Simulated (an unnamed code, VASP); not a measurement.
# Cross-check of SiNi between VASP and the unnamed code

One calculation is typed for both programs; each brings its own data sets. How far apart do they land? The structure shown is the end of the unnamed-code relaxation below.

Main program and level: unnamed code; plane waves, with VASP 6.6.1 beside it; PBEsol.

## Step 1: The starting structure

The structure is orthorhombic, space group Pnma (No. 62). Conventional cell: a = 5.060 Å, b = 3.336 Å, c = 5.450 Å, α = 90.00°, β = 90.00°, γ = 90.00°. Ni has 6 Si at 2.25 to 2.36 Å nearest. Nearest to Si lie 6 Ni at 2.25 to 2.36 Å. Farther neighbours are not listed.

## Step 2: unnamed code: relaxation, PBEsol

The unnamed code runs on its PAW soft_1 files.

This run makes the geometry at which the two programs are then compared.

File input.yaml:

```yaml
crystal:
  lattice:
    - [5.1112735619, 0.0, 0.0]
    - [0.0, 3.3477920068, 0.0]
    - [0.0, 0.0, 5.5186446263]
  atoms:
    - { symbol: Ni, position: [0.0092283221, 0.25, 0.1870318991] }
    - { symbol: Ni, position: [0.4907716779, 0.75, 0.6870318991] }
    - { symbol: Ni, position: [0.5092283221, 0.25, 0.3129681009] }
    - { symbol: Ni, position: [0.9907716779, 0.75, 0.8129681009] }
    - { symbol: Si, position: [0.3210584237, 0.75, 0.0862769018] }
    - { symbol: Si, position: [0.1789415763, 0.25, 0.5862769018] }
    - { symbol: Si, position: [0.8210584237, 0.75, 0.4137230982] }
    - { symbol: Si, position: [0.6789415763, 0.25, 0.9137230982] }
kpoints:
  mp_grid: { grid: [9, 13, 8] }
scf:
  occupations: { method: fermi_dirac, width: 0.05 }
hamiltonian:
  xc: pbesol
  pseudopotentials: { kind: paw, paw: { folder: soft_1 }, xc_functional: pbe }
basis:
  ecutwfc: 600
output:
  forces: true
  stress: true
relax:
  f_tol: 0.005
  max_steps: 70
  cell: { stress_tol: 0.02, p_target: 5 }
```

Launch:

```
> dft run input.yaml --threads 4 --pin off --max-ram 10240MiB --backend cpu --events-out ev --progress --plain --runs-dir out
```

Numbers of over 12 decimals in the logs are rounded to 6 here.

The program printed:

```text
Engine: dft, aarch64-unknown-linux-gnu
Pseudopotentials: kind: paw
Pseudopotential: Ni, paw, valence charge 18, recommended cutoff 420 eV (normal), soft_1/Ni.paw
Pseudopotential: Si, paw, valence charge 4, recommended cutoff 420 eV (normal), soft_1/Si.paw
Functional definition: PBEsol
  exchange = pbesol_x
  correlation = pbesol_c
Crystal: 8 atoms, lattice volume = 94.432 Å³
Basis set: ecut = 600 eV, 3151 PW (Γ), exchange–correlation on 90×54×90 points (8 copies of the dense FFT grid, shifted against one another)
Bands: 53, of which v1, the nominal top of the filled ones, is band 44 counted from 1 (43 counted from 0)
Symmetry: 8 space group operations
Space group: Pnma (ITA 62), of the structure as read, at distance tolerance 4.6e-5 Å
k-points: 175 of 936
Non-local potential: Ni, projectors of the file, l = 0: 3, l = 1: 2, l = 2: 3, l = 3: 1
Non-local potential: Si, projectors of the file, l = 0: 2, l = 1: 2, l = 2: 1
PAW form: soft (Blöchl's): semilocal exchange-correlation on the pseudo side does not see the compensation charge
PAW frozen core: Ni, regenerated for the run's functional, and the local potential with it (the file was generated under x = pbe(κ = 0.804, μ = 0.219515), c = pbe(β = 0.066725))
PAW frozen core: Si, regenerated for the run's functional, and the local potential with it (the file was generated under x = pbe(κ = 0.804, μ = 0.219515), c = pbe(β = 0.066725))
PAW one-centre angular grid: Ni, 590 points (default); XC on 64 Gauss nodes
PAW one-centre angular grid: Si, 110 points (default); XC on 64 Gauss nodes
Initial density: superposition of atomic densities (chi_scale 0.1, normalization cell, long waves kept (reshape's long-wave potential 0.00 eV rms))
Initial wavefunctions: pseudopotential atomic-orbital guess
Functional: x = pbesol(κ = 0.804, μ = 0.123457), c = pbesol(β = 0.046)
SCF iter   1: F=—  HF=-25712.225058 eV  |F-HF|=—  |Δ(HF+E_count)|=         —  Δρ=7.67e-2  dr2=6.82e0  ethr=3.10e-3  ⟨swp⟩=6.2  Hψ=39734  notcnv=0  defer=28
preconditioner: auto → Kerker (q_TF=auto, 2.696 Å⁻¹)  [metal: Δε(μ)=0.022 eV  Ē_g=7.618 eV  σ=0.050 eV  W_gap=0.11  n_scr=34 (ndim 8)  ℏωp=28.6 eV  f_vac=0.000  D(μ)=1.43/eV (n_scr^D=4)]
SCF iter   2: F=—  HF=-25711.278459 eV  |F-HF|=—  |Δ(HF+E_count)|=   9.47e-1  Δρ=3.57e-2  dr2=1.99e0  ethr=3.10e-3  ⟨swp⟩=2.1  Hψ=11875  notcnv=0  defer=353
SCF iter   3: F=—  HF=-25710.723408 eV  |F-HF|=—  |Δ(HF+E_count)|=   5.55e-1  Δρ=2.19e-2  dr2=4.66e-1  ethr=2.26e-3  ⟨swp⟩=2.3  Hψ=14864  notcnv=0  defer=353
SCF iter   4: F=—  HF=-25710.645400 eV  |F-HF|=—  |Δ(HF+E_count)|=   7.80e-2  Δρ=6.30e-3  dr2=2.13e-2  ethr=5.30e-4  ⟨swp⟩=3.0  Hψ=15553  notcnv=0  defer=334
SCF iter   5: F=—  HF=-25710.645402 eV  |F-HF|=—  |Δ(HF+E_count)|=   2.09e-6  Δρ=2.52e-3  dr2=5.01e-3  ethr=2.42e-5  ⟨swp⟩=2.4  Hψ=16153  notcnv=0  defer=328
SCF iter   6: F=—  HF=-25710.646192 eV  |F-HF|=—  |Δ(HF+E_count)|=   7.90e-4  Δρ=8.12e-4  dr2=5.10e-4  ethr=5.69e-6  ⟨swp⟩=2.2  Hψ=16557  notcnv=0  defer=328
SCF iter   7: F=—  HF=-25710.646218 eV  |F-HF|=—  |Δ(HF+E_count)|=   2.67e-5  Δρ=1.15e-4  dr2=1.35e-5  ethr=5.79e-7  ⟨swp⟩=2.5  Hψ=16125  notcnv=0  defer=328
SCF iter   8: F=—  HF=-25710.646222 eV  |F-HF|=—  |Δ(HF+E_count)|=   3.45e-6  Δρ=3.19e-5  dr2=7.71e-7  ethr=1.54e-8  ⟨swp⟩=2.7  Hψ=15385  notcnv=0  defer=328
SCF iter   9: F=-25710.646222 eV  HF=-25710.646222 eV  |F-HF|=1.05e-8  |Δ(HF+E_count)|=   2.36e-7  Δρ=4.62e-6  dr2=1.68e-8  ethr=1.14e-10  ⟨swp⟩=4.3  Hψ=33303  notcnv=0
SCF 1 converged in 9 iterations: F = -25710.646222 eV  dr2 = 1.68e-8
  greatest PAW one-centre occupation: 1.001 electrons in one spin orbital (limit 2), on the Ni atom at site 3 (counted from 0), in its partial waves of l = 1
relax step   1: F+E_penalty+E_count = -25710.64622166 eV  Δ(F+E_penalty+E_count) = +0.000e0 eV  max|allowed force component| = 6.273e-4 eV/Å  Δτ_max = 0.0000 Å  P = -0.003 GPa  Ω = 94.432 Å³  (9 SCF iters, dr2 threshold 1.00e-7 eV, accepted)
[...]
relax step   4: F+E_penalty+E_count = -25710.60987343 eV  Δ(F+E_penalty+E_count) = -1.116e-3 eV  max|allowed force component| = 6.577e-3 eV/Å  Δτ_max = 0.0009 Å  P = +5.016 GPa  Ω = 92.022 Å³  energy of the carried Pulay correction = +3.986e-4 eV  (6 SCF iters, dr2 threshold 7.08e-8 eV, accepted)
[...]
relax step   5: F+E_penalty+E_count = -25710.60977016 eV  Δ(F+E_penalty+E_count) = +1.033e-4 eV  max|allowed force component| = 5.609e-3 eV/Å  Δτ_max = 0.0032 Å  P = +4.984 GPa  Ω = 92.016 Å³  energy of the carried Pulay correction = +3.984e-4 eV  (6 SCF iters, dr2 threshold 1.27e-8 eV, accepted)
[...]
relax step   6: F+E_penalty+E_count = -25710.60972772 eV  Δ(F+E_penalty+E_count) = +4.243e-5 eV  max|allowed force component| = 4.717e-4 eV/Å  Δτ_max = 0.0005 Å  P = +5.000 GPa  Ω = 92.014 Å³  energy of the carried Pulay correction = +3.987e-4 eV  (6 SCF iters, dr2 threshold 2.14e-9 eV, accepted)
[...]
relax step   7: F+E_penalty+E_count = -25710.60932580 eV  Δ(F+E_penalty+E_count) = +4.019e-4 eV  max|allowed force component| = 4.744e-4 eV/Å  Δτ_max = 0.0000 Å  P = +5.001 GPa  Ω = 92.014 Å³  stress off target by 2.10e-3 GPa  SCF on the basis re-selected at this cell (its energy is not comparable with the rows above)  (6 SCF iters)
basis re-selected at this cell: Δ(F+E_penalty+E_count) = +4.019e-4 eV, ΔP = +0.001 GPa vs the last step (what re-selecting the basis moved, of the pressure what is left beyond the Pulay correction that the steps carried, after the strain that the cell walked since its last selection, with what the two solves' SCF thresholds leave and, on support functions, any second-order correction that the steps lacked; it is no m [...]
SCF converged after 6 iterations
Free energy (F): -25710.609326 eV
Harris-Foulkes:  -25710.609326 eV  (|F-HF|=3.64e-12)
Internal energy: -25710.593937 eV  (E = F + TS)
E sigma→0 (E₀):  -25710.601632 eV
Entropy (-TS):   -0.015388 eV (-1.924 meV/atom)
Fermi energy:    15.468104 eV
--- Per-component energies (eV) ---
  E_band       = -1247.763696
  E_kinetic    = 1552.152689
  E_local      = -14776.446234  (includes V_loc(G=0)·N_el)
  E_nonlocal   = -378.344953
  E_hartree    = 7768.820774
  E_xc         = -686.312471
  E_vxc        = -791.195338  (∫ρ·V_xc dr)
  E_paw        = -8476.910787  (= ΣΔE_a)
  E_vpaw       = -2391.572576  (= ΣTr[D̂ρ^β])
  E_aug_tail   = 0.001071  (compensation charges beyond the density's cutoff)
  E_ewald      = -10714.469425
  E_core_change = 0.915400  (= ΣΔE_core)
  E_smearing   = -0.015388  (= −TS)
  E_closure    = -0.000000  (closes the sum)
  Σ components = -25710.609326   (vs F -25710.609326, Δ=0.00e0)
--- Forces (eV/Å), atoms counted from 1 ---
  atom   1  Ni    -0.00019879     0.00000000     0.00039846
  atom   2  Ni     0.00019879     0.00000000     0.00039846
  atom   3  Ni    -0.00019879     0.00000000    -0.00039846
  atom   4  Ni     0.00019879     0.00000000    -0.00039846
  atom   5  Si     0.00047445     0.00000000     0.00035539
  atom   6  Si    -0.00047445     0.00000000     0.00035539
  atom   7  Si     0.00047445     0.00000000    -0.00035539
  atom   8  Si    -0.00047445     0.00000000    -0.00035539
  max |Σ_I F_I| component: 2.08e-17 eV/Å
--- Stress (GPa, compression-positive) ---
        5.002100       0.000000       0.000000
        0.000000       4.998035       0.000000
        0.000000       0.000000       5.001371
  P = ⅓ Tr σ = 5.0005 GPa (50.005 kbar)
--- Relaxed structure (6 steps of the walk, 6 accepted, 1 SCFs on fresh bases) ---
  F+E_penalty+E_count = -25710.60932580 eV   max|allowed force component| = 4.744e-4 eV/Å   (the final SCF, on the basis selected at the relaxed cell)
  cell:  # Å, volume = 92.0145 Å³
    - [5.060286, 0.0, 0.0]
    - [0.0, 3.336415, 0.0]
    - [0.0, 0.0, 5.450058]
  atoms:
    - { symbol: Ni, position: [0.010458, 0.250000, 0.185756] }
    - { symbol: Ni, position: [0.489542, 0.750000, 0.685756] }
    - { symbol: Ni, position: [0.510458, 0.250000, 0.314244] }
    - { symbol: Ni, position: [0.989542, 0.750000, 0.814244] }
    - { symbol: Si, position: [0.322524, 0.750000, 0.087952] }
    - { symbol: Si, position: [0.177476, 0.250000, 0.587952] }
    - { symbol: Si, position: [0.822524, 0.750000, 0.412048] }
    - { symbol: Si, position: [0.677476, 0.250000, 0.912048] }
```

It took 2.4 min on 4 threads of Arm Neoverse V1, shared host; peak memory 1.2 GiB.

## Step 3: VASP: single point, PBEsol

The same cell, functional, mesh and smearing now go to VASP, with its own data sets.

Lines of VASP's logs that name or quote its potential files are left out.

File INCAR:

```
SYSTEM = SiNi
PREC = Accurate
ENCUT = 600
EDIFF = 1E-06
NELM = 120
ISMEAR = -1
SIGMA = 0.05
LREAL = .FALSE.
ALGO = Normal
GGA = PS
NBANDS = 36
LASPH = .TRUE.
LORBIT = 11
LWAVE = .FALSE.
LCHARG = .FALSE.
ISIF = 2
GGA_COMPAT = .FALSE.
KPAR = 2
```

File POSCAR:

```
SiNi
1.0
    5.0602857885      0.0000000000      0.0000000000
    0.0000000000      3.3364152754      0.0000000000
    0.0000000000      0.0000000000      5.4500579584
Ni Si
4 4
Direct
    0.0104579098      0.2500000000      0.1857558219
    0.4895420902      0.7500000000      0.6857558219
    0.5104579098      0.2500000000      0.3142441781
    0.9895420902      0.7500000000      0.8142441781
    0.3225236667      0.7500000000      0.0879522387
    0.1774763333      0.2500000000      0.5879522387
    0.8225236667      0.7500000000      0.4120477613
    0.6774763333      0.2500000000      0.9120477613
```

File KPOINTS:

```
Automatic mesh
0
Gamma
9 13 8
0 0 0
```

Potentials, in the order of the species: Ni and Si (PBE family, release 64).

Launch:

```
> mpirun -np 2 vasp_std
```

The program printed:

```text
[banner, memory and clock lines left out]
running    2 mpi-ranks, on    1 nodes
 distrk:  each k-point on    1 cores,    2 groups
 distr:  one band on    1 cores,    1 groups

 POSCAR found type information on POSCAR NiSi
 POSCAR found :  2 types and       8 ions
|                                                                             |
|               ----> ADVICE to this user running VASP <----                  |
|                                                                             |
|     You enforced a specific xc type in the INCAR file but a different       |
|     [... a line on the potential file left out ...]
|     I HOPE YOU KNOW WHAT YOU ARE DOING!                                     |
|                                                                             |

 LDA part: xc-table for (Slater+PW92), standard interpolation
 POSCAR, INCAR and KPOINTS ok, starting setup
 FFT: planning ... GRIDC
 FFT: planning ... GRID_SOFT
 FFT: planning ... GRID
 WAVECAR not read
 entering main loop
       N       E                     dE             d eps       ncg     rms          rms(c)
DAV:   1     0.394487838316E+03    0.39449E+03   -0.26961E+04 12600   0.206E+03
DAV:   2    -0.243221811826E+02   -0.41881E+03   -0.40484E+03 12600   0.409E+02
DAV:   3    -0.588267309959E+02   -0.34505E+02   -0.33384E+02 13676   0.139E+02
DAV:   4    -0.601479087386E+02   -0.13212E+01   -0.13089E+01 15488   0.246E+01
DAV:   5    -0.601905634031E+02   -0.42655E-01   -0.42617E-01 15680   0.426E+00    0.304E+01
DAV:   6    -0.689671308023E+02   -0.87766E+01   -0.17080E+02 14696   0.189E+02    0.365E+01
DAV:   7    -0.521028892120E+02    0.16864E+02   -0.51417E+01 14724   0.117E+02    0.657E+00
DAV:   8    -0.523814931242E+02   -0.27860E+00   -0.76529E+00 18592   0.202E+01    0.415E+00
DAV:   9    -0.522332119705E+02    0.14828E+00   -0.70302E-01 14756   0.116E+01    0.831E-01
DAV:  10    -0.522304540018E+02    0.27580E-02   -0.32724E-02 14960   0.192E+00    0.474E-01
DAV:  11    -0.522288627041E+02    0.15913E-02   -0.54254E-03 18628   0.897E-01    0.144E-01
DAV:  12    -0.522288076389E+02    0.55065E-04   -0.30924E-04 14448   0.123E-01    0.682E-02
DAV:  13    -0.522287771736E+02    0.30465E-04   -0.58570E-05 19604   0.634E-02    0.257E-02
DAV:  14    -0.522287766076E+02    0.56606E-06   -0.14642E-05 17780   0.257E-02    0.780E-03
DAV:  15    -0.522287763557E+02    0.25192E-06   -0.21676E-06  8012   0.225E-02
   1 F= -.52228776E+02 E0= -.52221115E+02  d E =-.153237E-01
```

OUTCAR, selected parts (step 3):

```text
ion  position               nearest neighbor table
   1  0.010  0.250  0.186-   8 2.25   7 2.28   7 2.28   6 2.35   5 2.36   5 2.36   3 2.63   3 2.63
                             4 2.63   4 2.63
   2  0.490  0.750  0.686-   7 2.25   8 2.28   8 2.28   5 2.35   6 2.36   6 2.36   4 2.63   4 2.63
                             3 2.63   3 2.63
   3  0.510  0.250  0.314-   6 2.25   5 2.28   5 2.28   8 2.35   7 2.36   7 2.36   1 2.63   1 2.63
                             2 2.63   2 2.63
   4  0.990  0.750  0.814-   5 2.25   6 2.28   6 2.28   7 2.35   8 2.36   8 2.36   2 2.63   2 2.63
                             1 2.63   1 2.63
   5  0.323  0.750  0.088-   4 2.25   3 2.28   3 2.28   2 2.35   1 2.36   1 2.36   8 2.63   8 2.63
                             7 3.09   7 3.09
   6  0.177  0.250  0.588-   3 2.25   4 2.28   4 2.28   1 2.35   2 2.36   2 2.36   7 2.63   7 2.63
                             8 3.09   8 3.09
   7  0.823  0.750  0.412-   2 2.25   1 2.28   1 2.28   4 2.35   3 2.36   3 2.36   6 2.63   6 2.63
                             5 3.09   5 3.09
   8  0.677  0.250  0.912-   1 2.25   2 2.28   2 2.28   3 2.35   4 2.36   4 2.36   5 2.63   5 2.63
                             6 3.09   6 3.09

  LATTYP: Found a simple orthorhombic cell.
 ALAT       =     3.3364152754
 B/A-ratio  =     1.5166834374
 C/A-ratio  =     1.6335070753

 Subroutine GETGRP returns: Found  8 space group operations
 (whereof  2 operations were pure point group operations)

The static configuration has the point symmetry S_2 .
 The point group associated with its full space group is D_2h.

 Found    175 irreducible k-points:

   k-points           NKPTS =    175   k-points in BZ     NKDIM =    175   number of bands    NBANDS=     36

   dimension x,y,z NGX =    40 NGY =   28 NGZ =   48
   dimension x,y,z NGXF=    80 NGYF=   56 NGZF=   96

   ENCUT  =  600.0 eV  44.10 Ry    6.64 a.u.  10.11  6.66 10.89*2*pi/ulx,y,z

   NELECT =      56.0000    total number of electrons

 k-points in reciprocal lattice and weights: Automatic mesh
   0.00000000  0.00000000  0.00000000       0.001
   0.11111111  0.00000000  0.00000000       0.002
   0.22222222  0.00000000  0.00000000       0.002
   0.33333333  0.00000000  0.00000000       0.002
   0.44444444  0.00000000  0.00000000       0.002
   0.00000000  0.07692308  0.00000000       0.002
   0.11111111  0.07692308  0.00000000       0.004
   0.22222222  0.07692308  0.00000000       0.004
   0.33333333  0.07692308  0.00000000       0.004
[...]
0.33333333  0.46153846  0.50000000       0.004
   0.44444444  0.46153846  0.50000000       0.004

 average (electrostatic) potential at core
       1 -80.8568       2 -80.8568       3 -80.8568       4 -80.8568       5 -78.3601
       6 -78.3601       7 -78.3601       8 -78.3601

 E-fermi :  11.0845

 k-point     1 :       0.0000    0.0000    0.0000
  band No.  band energies     occupation
    ...
     24       8.9827      2.00000
     25       9.3131      2.00000
     26       9.7072      2.00000
     27       9.9014      2.00000
     28      10.1424      2.00000
     29      11.7383      0.00000
     30      12.5572      0.00000
     31      14.4519      0.00000
     32      15.0061      0.00000
     33      15.1150      0.00000
    ...

 k-point     2 :       0.1111    0.0000    0.0000
  band No.  band energies     occupation
    ...
     24       8.9928      2.00000
     25       9.2691      2.00000
     26       9.8457      2.00000
     27       9.9133      2.00000
     28      10.1177      2.00000
     29      12.1295      0.00000
     30      12.7166      0.00000
     31      14.3053      0.00000
     32      15.0868      0.00000
     33      15.1170      0.00000
    ...

 k-point     3 :       0.2222    0.0000    0.0000
  band No.  band energies     occupation
    ...
     24       9.0037      2.00000
     25       9.1750      2.00000
     26       9.6110      2.00000
     27      10.3455      2.00000
     28      10.3888      2.00000
     29      13.0394      0.00000
     30      13.1037      0.00000
     31      13.8548      0.00000
     32      15.0781      0.00000
     33      15.3074      0.00000
    ...

  Total        2.9829959      2.8956333      2.9630673      0.0000000      0.0000000      0.0000000
  in kB       51.9406009     50.4194243     51.5935996      0.0000000      0.0000000      0.0000000
  external PRESSURE =      51.3178749 kB  Pullay stress =       0.0000000 kB

  energy-cutoff  :      600.00
  volume of cell :       92.01
      direct lattice vectors                 reciprocal lattice vectors
     5.060285788  0.000000000  0.000000000     0.197617297  0.000000000  0.000000000
     0.000000000  3.336415275  0.000000000     0.000000000  0.299722881  0.000000000
     0.000000000  0.000000000  5.450057958     0.000000000  0.000000000  0.183484287

 POSITION                                       TOTAL-FORCE (eV/Angst)
 -----------------------------------------------------------------------------------
      0.05292      0.83410      1.01238         0.012955      0.000000     -0.004423
      2.47722      2.50231      3.73741        -0.012955     -0.000000     -0.004423
      2.58306      0.83410      1.71265         0.012955      0.000000      0.004423
      5.00737      2.50231      4.43768        -0.012955     -0.000000      0.004423
      1.63206      2.50231      0.47934        -0.001543      0.000000      0.005677
      0.89808      0.83410      3.20437         0.001543      0.000000      0.005677
      4.16220      2.50231      2.24568        -0.001543      0.000000     -0.005677
      3.42822      0.83410      4.97071         0.001543      0.000000     -0.005677
 -----------------------------------------------------------------------------------
    total drift:                                0.000000      0.000000      0.000000

  FREE ENERGIE OF THE ION-ELECTRON SYSTEM (eV)
  ---------------------------------------------------
  free  energy   TOTEN  =       -52.2287763557 eV

  energy  without entropy=      -52.2134526588  energy(sigma->0) =      -52.22111451

 total charge
# of ion       s       p       d       tot
------------------------------------------
    1        0.527   0.705   8.483   9.715
    2        0.527   0.705   8.483   9.715
    3        0.527   0.705   8.483   9.715
    4        0.527   0.705   8.483   9.715
    5        0.759   0.878   0.000   1.637
    6        0.759   0.878   0.000   1.637
    7        0.759   0.878   0.000   1.637
    8        0.759   0.878   0.000   1.637
--------------------------------------------------
tot          5.145   6.332  33.931  45.408

[... 3 further parts left out ...]
```

This run has no spin polarisation, so a moment on Ni, if there is one, isn't seen.

## Step 4: Differences

Known differences besides the potentials themselves: the data sets hold 88 valence electrons in the unnamed code (on its PAW soft_1 files) and 56 in VASP; the unnamed code makes its cores anew for this functional, VASP keeps those of its PBE data sets; the unnamed code's pressure holds a Pulay correction, VASP's none. Total energies have different zeros and are not compared.

Compared:

```
      quantity  unnamed  VASP  difference
pressure (GPa)    5.00  5.13       -0.13
```

The largest component of a force difference here is 13 meV/Å.

## Step 5: Results

```json
{
 "difference in pressure (single point, PBEsol)": "-0.13 GPa",
 "r.m.s. force difference (single point, PBEsol)": "6.2 meV/Å"
}
```

In words: The r.m.s. force difference is 6.2 meV/Å (single point, PBEsol), within the 12 meV/Å picked in this series as the mark of a large difference. The data sets hold unlike numbers of valence electrons (88 in the unnamed code and 56 in VASP), so part of the differences may come from the potentials. Such differences can come from data sets, numerical settings and the points named under the comparisons, not from the functional's error against experiment.

[Lines on the potential files, build, host, timing and source positions are cut from VASP's logs without a mark.]

[Logs are printed without paths, hosts, clocks, repeated set-up lines and the standing remarks that a program may print on its own settings, such as how far it seeks lower states.]

[Hosts, paths, dates, database ids (printed as entryN), source tags and the programs' standing remarks are cut or masked in the printed files.]

[VASP runs that did not converge can be left out without a line of their own.]
